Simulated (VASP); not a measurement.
# Lu3Al (P6_3/mmc) in VASP: single point with PBEsol

Aim: the single point of Lu3Al with PBEsol.

Program: VASP 6.6.1. These are calculated values, not measurements. Logs are shortened: lines on timing, memory, paths and dates and some standing lists are left out, and cuts for length are marked.

### Step 1. The cell of the first run

It takes space group P6_3/mmc (No. 194, hexagonal). The conventional cell has a = 6.524 Å, b = 6.524 Å, c = 5.142 Å, α = 90.00°, β = 90.00°, γ = 120.00°. Within 4.1 Å of Al (site symmetry -6m2) lie 12 Lu at 3.15 to 3.26 Å. Lu (site symmetry mm2) has 8 Lu at 3.14 to 3.38 Å and 4 Al at 3.15 to 3.26 Å within 4.1 Å.

### Step 2. Single point, PBEsol

Contents of INCAR:

```
ALGO = Fast
EDIFF = 1E-6
ENCUT = 520
GGA = PS
ISIF = 2
ISMEAR = 0
LASPH = True
LCHARG = False
LREAL = False
LWAVE = False
NBANDS = 88
NELM = 100
PREC = Accurate
SIGMA = 0.05
```

Contents of KPOINTS:

```
k-points
0
Gamma
  6 6 6
```

Contents of POSCAR:

```
Lu3Al
1.0
    6.5244603893      0.0000000000      0.0000000000
   -3.2622301947      5.6503484431      0.0000000000
    0.0000000000      0.0000000000      5.1424205046
Al Lu
2 6
Direct
    0.6666666667      0.3333333333      0.2500000000
    0.3333333333      0.6666666667      0.7500000000
    0.8272551160      0.1727448840      0.7500000000
    0.3454897680      0.1727448840      0.7500000000
    0.8272551160      0.6545102320      0.7500000000
    0.1727448840      0.8272551160      0.2500000000
    0.6545102320      0.8272551160      0.2500000000
    0.1727448840      0.3454897680      0.2500000000
```

Potentials or basis: VASP PAW PBE potentials, release 64 (Al, Lu).

Command:

```console
$ cat potpaw_PBE.64/Al/POTCAR potpaw_PBE.64/Lu/POTCAR > POTCAR
$ mpirun -np 1 vasp_std > vasp.out
```

OUTCAR:

```text
EDIFF = 1E-6
   ENCUT = 520
   GGA = PS
   ISIF = 2
   ISMEAR = 0
   LASPH = True
   LREAL = False
   NELM = 100
   PREC = Accurate

 ion  position               nearest neighbor table
   1  0.667  0.333  0.250-   3 3.15   3 3.15   4 3.15   4 3.15   5 3.15   5 3.15   8 3.26   7 3.26
                             6 3.26   6 3.26   8 3.26   7 3.26
   2  0.333  0.667  0.750-   6 3.15   6 3.15   7 3.15   7 3.15   8 3.15   8 3.15   5 3.26   4 3.26
                             3 3.26   3 3.26   5 3.26   4 3.26
   3  0.827  0.173  0.750-   4 3.14   5 3.14   1 3.15   1 3.15   8 3.23   8 3.23   7 3.23   7 3.23
                             2 3.26   2 3.26   4 3.38   5 3.38
   4  0.345  0.173  0.750-   5 3.14   3 3.14   1 3.15   1 3.15   6 3.23   6 3.23   8 3.23   8 3.23
                             2 3.26   2 3.26   5 3.38   3 3.38
   5  0.827  0.655  0.750-   4 3.14   3 3.14   1 3.15   1 3.15   6 3.23   6 3.23   7 3.23   7 3.23
                             2 3.26   2 3.26   4 3.38   3 3.38
   6  0.173  0.827  0.250-   7 3.14   8 3.14   2 3.15   2 3.15   5 3.23   5 3.23   4 3.23   4 3.23
                             1 3.26   1 3.26   7 3.38   8 3.38
   7  0.655  0.827  0.250-   8 3.14   6 3.14   2 3.15   2 3.15   3 3.23   3 3.23   5 3.23   5 3.23
                             1 3.26   1 3.26   8 3.38   6 3.38
   8  0.173  0.345  0.250-   7 3.14   6 3.14   2 3.15   2 3.15   3 3.23   3 3.23   4 3.23   4 3.23
                             1 3.26   1 3.26   7 3.38   6 3.38

  LATTYP: Found a hexagonal cell.
 ALAT       =     6.5244603893
 C/A-ratio  =     0.7881756035

  Lattice vectors:

 A1 = (   6.5244603893,   0.0000000000,   0.0000000000)
 A2 = (  -3.2622301947,   5.6503484431,   0.0000000000)
 A3 = (   0.0000000000,   0.0000000000,   5.1424205046)

Analysis of symmetry for initial positions (statically):
=====================================================================
 Subroutine PRICEL returns:
 Original cell was already a primitive cell.

 Routine SETGRP: Setting up the symmetry group for a
 hexagonal supercell.

 Subroutine GETGRP returns: Found 24 space group operations
 (whereof 12 operations were pure point group operations)
 out of a pool of 24 trial point group operations.

The static configuration has the point symmetry D_3d.
 The point group associated with its full space group is D_6h.

Analysis of symmetry for dynamics (positions and initial velocities):
=====================================================================
 Subroutine PRICEL returns:
 Original cell was already a primitive cell.

 Routine SETGRP: Setting up the symmetry group for a
 hexagonal supercell.

 Subroutine GETGRP returns: Found 24 space group operations
 (whereof 12 operations were pure point group operations)
 out of a pool of 24 trial point group operations.

The dynamic configuration has the point symmetry D_3d.
 The point group associated with its full space group is D_6h.

 Subroutine INISYM returns: Found 24 space group operations
 (whereof 12 operations are pure point group operations),
 and found     1 'primitive' translations

----------------------------------------------------------------------------------------

                                     Primitive cell

  volume of cell :     189.5778

  direct lattice vectors                    reciprocal lattice vectors
     6.524460389  0.000000000  0.000000000     0.153269380  0.088490118  0.000000000
    -3.262230195  5.650348443  0.000000000     0.000000000  0.176980236  0.000000000
     0.000000000  0.000000000  5.142420505     0.000000000  0.000000000  0.194460955

  length of vectors
     6.524460389  6.524460389  5.142420505     0.176980236  0.176980236  0.194460955

  position of ions in fractional coordinates (direct lattice)
     0.666666667  0.333333333  0.250000000
     0.333333333  0.666666667  0.750000000
     0.827255116  0.172744884  0.750000000
     0.345489768  0.172744884  0.750000000
     0.827255116  0.654510232  0.750000000
     0.172744884  0.827255116  0.250000000
     0.654510232  0.827255116  0.250000000
     0.172744884  0.345489768  0.250000000

  ion indices of the primitive-cell ions
   primitive index   ion index
                 1           1
                 2           2
                 3           3
                 4           4
                 5           5
                 6           6
                 7           7
                 8           8

----------------------------------------------------------------------------------------

 KPOINTS: k-points

Automatic generation of k-mesh.
 Grid dimensions read from file:
 generate k-points for:    6    6    6

 Generating k-lattice:

  Cartesian coordinates                     Fractional coordinates (reciprocal lattice)
     0.025544897  0.014748353  0.000000000     0.166666667 -0.000000000  0.000000000
     0.000000000  0.029496706  0.000000000     0.000000000  0.166666667  0.000000000
     0.000000000  0.000000000  0.032410159     0.000000000  0.000000000  0.166666667

  Length of vectors
     0.029496706  0.029496706  0.032410159

  Shift w.r.t. Gamma in fractional coordinates (k-lattice)
     0.000000000  0.000000000  0.000000000

 Subroutine IBZKPT returns following result:
 ===========================================

 Found     28 irreducible k-points:

 Following reciprocal coordinates:
            Coordinates               Weight
  0.000000  0.000000  0.000000      1.000000
  0.166667  0.000000  0.000000      6.000000
  0.333333  0.000000  0.000000      6.000000
  0.500000  0.000000  0.000000      3.000000
  0.166667  0.166667  0.000000      6.000000
  0.333333  0.166667  0.000000     12.000000
[... 16 lines left out ...]
  0.166667  0.000000  0.500000      6.000000
  0.333333  0.000000  0.500000      6.000000
 [... further k-points ...]
   k-points           NKPTS =     28   k-points in BZ     NKDIM =     28   number of bands    NBANDS=     88
   number of dos      NEDOS =    301   number of ions     NIONS =      8
   total plane-waves  NPLWV = 100000
   dimension x,y,z NGX =    50 NGY =   50 NGZ =   40
   dimension x,y,z NGXF=   100 NGYF=  100 NGZF=   80
   ions per type =               2   6
   NGX,Y,Z   is equivalent  to a cutoff of  12.74, 12.74, 12.93 a.u.
   NGXF,Y,Z  is equivalent  to a cutoff of  25.48, 25.48, 25.86 a.u.
 SYSTEM =  unknown system
   PREC   = accura    normal or accurate (medium, high low for compatibility)
   ISTART =      0    job   : 0-new  1-cont  2-samecut
   ICHARG =      2    charge: 1-file 2-atom 10-const
   ISPIN  =      1    spin polarized calculation?
   LNONCOLLINEAR =      F non collinear calculations
   LSORBIT =      F    spin-orbit coupling
   LASPH  =      T    aspherical Exc in radial PAW
   ENCUT  =  520.0 eV  38.22 Ry    6.18 a.u.  12.13 12.13  9.56*2*pi/ulx,y,z
   NELM   =    100;   NELMIN=  2; NELMDL= -5     # of ELM steps
   EDIFF  = 0.1E-05   stopping-criterion for ELM
   LREAL  =      F    real-space projection
   EDIFFG = 0.1E-04   stopping-criterion for IOM
   NSW    =      0    number of steps for IOM
   IBRION =     -1    ionic relax: 0-MD 1-quasi-New 2-CG
   NFREE  =      0    steps in history (QN), initial steepest desc. (CG)
   ISIF   =      2    stress and relaxation
   ISYM   =      2    0-nonsym 1-usesym 2-fastsym
   POTIM  = 0.5000    time-step for ionic-motion
   TEBEG  =    0.0;   TEEND  =   0.0 temperature during run
   PSTRESS=    0.0 pullay stress
   NELECT =     156.0000    total number of electrons
   NUPDOWN=      -1.0000    fix difference up-down
   EMIN   =  10.00;   EMAX   =-10.00  energy-range for DOS
   EFERMI =   0.00;   METHOD = LEGACY
   ISMEAR =     0;   SIGMA  =   0.05  broadening in eV -4-tet -1-fermi 0-gaus
   EFERMI_NEDOS =   21; number of points for ismear=-14 and -15
   IALGO  =     68    algorithm
   IMIX   =      4    mixing-type and parameters
     AMIX     =   0.40;   BMIX     =  1.00
     AMIX_MAG =   1.60;   BMIX_MAG =  1.00
  volume/ion in A,a.u.               =      23.70       159.92
  Fermi-wavevector in a.u.,A,eV,Ry     =   1.534101  2.899030 32.020838  2.353465
  Thomas-Fermi vector in A             =   2.641076
   LORBIT       =      0    0 simple, 1 ext, 2 COOP (PROOUT), +10 PAW based schemes
   GGA     = PS    functional components
   LHFCALC =     F    Hartree Fock is set to
   AEXX    =    0.0000 exact exchange contribution
   IVDW    =     0    specifies the selected vdW correction
   LEPSILON=     F    determine dielectric tensor
   LRPA    =     F    only Hartree local field effects (RPA)
 non-spin polarized calculation
 RMM-DIIS sequential band-by-band and
 Gauss-broadening in eV      SIGMA  =   0.05
  energy-cutoff  :      520.00
  volume of cell :      189.58
 maximum number of plane-waves:      5125
 NGX is ok and might be reduce to    50
   NGX = 25   NGY = 25   NGZ = 19

 number of electron     156.0000029 magnetization

 Free energy of the ion-electron system (eV)
  ---------------------------------------------------
  ext. energy  EPLUGINS =         0.00000000
  ---------------------------------------------------
  free energy    TOTEN  =       -39.57161959 eV

  energy without entropy =      -39.56262592  energy(sigma->0) =      -39.56712276

 E-fermi :   3.3746     XC(G=0): -11.1406

 val. band max:        3.3547707826   @ k =   0.3333   0.0000   0.3333
 cond. band min:       3.3824143959   @ k =   0.1667   0.0000   0.5000
 fundamental gap:      0.0276436132
 Fermi energy:         3.3746382970

 k-point     1 :       0.0000    0.0000    0.0000
  band No.  band energies     occupation
      1     -52.7111      2.00000
      2     -52.6628      2.00000
      3     -52.6628      2.00000
      4     -52.6621      2.00000
      5     -52.6389      2.00000
      6     -52.6389      2.00000
[... 80 lines left out ...]
     87       5.3793      0.00000
     88       6.7026      0.00000

 k-point     2 :       0.1667    0.0000    0.0000
  band No.  band energies     occupation
      1     -52.7083      2.00000
      2     -52.6667      2.00000
      3     -52.6629      2.00000
      4     -52.6616      2.00000
      5     -52.6388      2.00000
      6     -52.6384      2.00000
[... 2000 lines left out ...]
      5     -52.6509      2.00000
      6     -52.6509      2.00000
[... 80 lines left out ...]
     87       5.8726      0.00000
     88       5.8754      0.00000

 [... further k-points ...]

------------------------ aborting loop because EDIFF is reached ----------------------------------------

  FORCE on cell =-STRESS in cart. coord.  units (eV):
  Direction    XX          YY          ZZ          XY          YZ          ZX
  --------------------------------------------------------------------------------------
  -------------------------------------------------------------------------------------
  Total       -0.6797667     -0.6797667     -0.6926431      0.0000000     -0.0000000      0.0000000
  in kB       -5.7449073     -5.7449073     -5.8537298      0.0000000     -0.0000000      0.0000000
  external PRESSURE =      -5.7811814 kB  Pullay stress =       0.0000000 kB

 VOLUME and BASIS-vectors are now :
 -----------------------------------------------------------------------------
  energy-cutoff  :      520.00
  volume of cell :      189.58
      direct lattice vectors                 reciprocal lattice vectors
     6.524460389  0.000000000  0.000000000     0.153269380  0.088490118  0.000000000
    -3.262230195  5.650348443  0.000000000     0.000000000  0.176980236  0.000000000
     0.000000000  0.000000000  5.142420505     0.000000000  0.000000000  0.194460955

 POSITION                                       TOTAL-FORCE (eV/Angst)
 -----------------------------------------------------------------------------------
      3.26223      1.88345      1.28561         0.000000      0.000000      0.000000
     -0.00000      3.76690      3.85682         0.000000      0.000000      0.000000
      4.83386      0.97607      3.85682        -0.002137      0.001234      0.000000
      1.69060      0.97607      3.85682         0.002137      0.001234      0.000000
      3.26223      3.69821      3.85682         0.000000     -0.002468     -0.000000
     -1.57163      4.67428      1.28561         0.002137     -0.001234     -0.000000
      1.57163      4.67428      1.28561        -0.002137     -0.001234      0.000000
     -0.00000      1.95214      1.28561        -0.000000      0.002468      0.000000
 -----------------------------------------------------------------------------------
    total drift:                                0.000000     -0.000000      0.000001

  FREE ENERGIE OF THE ION-ELECTRON SYSTEM (eV)
  ---------------------------------------------------
  free  energy   TOTEN  =       -39.5716195919 eV

  energy  without entropy=      -39.5626259184  energy(sigma->0) =      -39.56712276
```

Wall time 45 min (1 thread of Intel Xeon Platinum 8488C (Sapphire Rapids), shared host); peak memory 0.55 GiB.

What came out:

- Free energy: -39.5716 eV
- Pressure: -0.6 GPa
- Band gap on the k mesh: zero (bands 78 and 79 overlap by 0.80 eV)

Forces in eV/Å, atoms in the order of the input:
```
Al   0.000  0.000  0.000
Al   0.000  0.000  0.000
Lu  -0.002  0.001  0.000
Lu   0.002  0.001  0.000
Lu   0.000 -0.002  0.000
Lu   0.002 -0.001  0.000
Lu  -0.002 -0.001  0.000
Lu   0.000  0.002  0.000
```

Levels at points of the mesh, in eV from the Fermi level:
| k point | band 74 | band 75 | band 76 | band 77 | band 78 | band 79 | band 80 | band 81 | band 82 | band 83 |
| --- | --- | --- | --- | --- | --- | --- | --- | --- | --- | --- |
| (0.00, 0.00, 0.00) | -1.77 | -1.77 | -0.75 | -0.75 | -0.36 | -0.23 | -0.23 | 0.19 | 0.42 | 1.78 |
| (0.50, 0.00, 0.00) | -1.29 | -1.11 | -0.66 | -0.31 | -0.26 | -0.13 | 0.24 | 0.29 | 1.27 | 1.47 |
| (0.00, 0.00, 0.50) | -1.78 | -0.43 | -0.43 | -0.43 | -0.43 | -0.15 | -0.15 | 0.59 | 0.59 | 1.25 |
| (0.50, 0.00, 0.50) | -1.89 | -1.11 | -1.11 | 0.40 | 0.40 | 0.48 | 0.48 | 0.78 | 0.78 | 0.95 |

Caveat: the PAW data sets were made with another functional, which shifts forces and pressure a little; spin-orbit coupling is left out, which moves the levels of the heavy elements.

The gap in the log of VASP goes by the Fermi energy; the results here count the filled bands.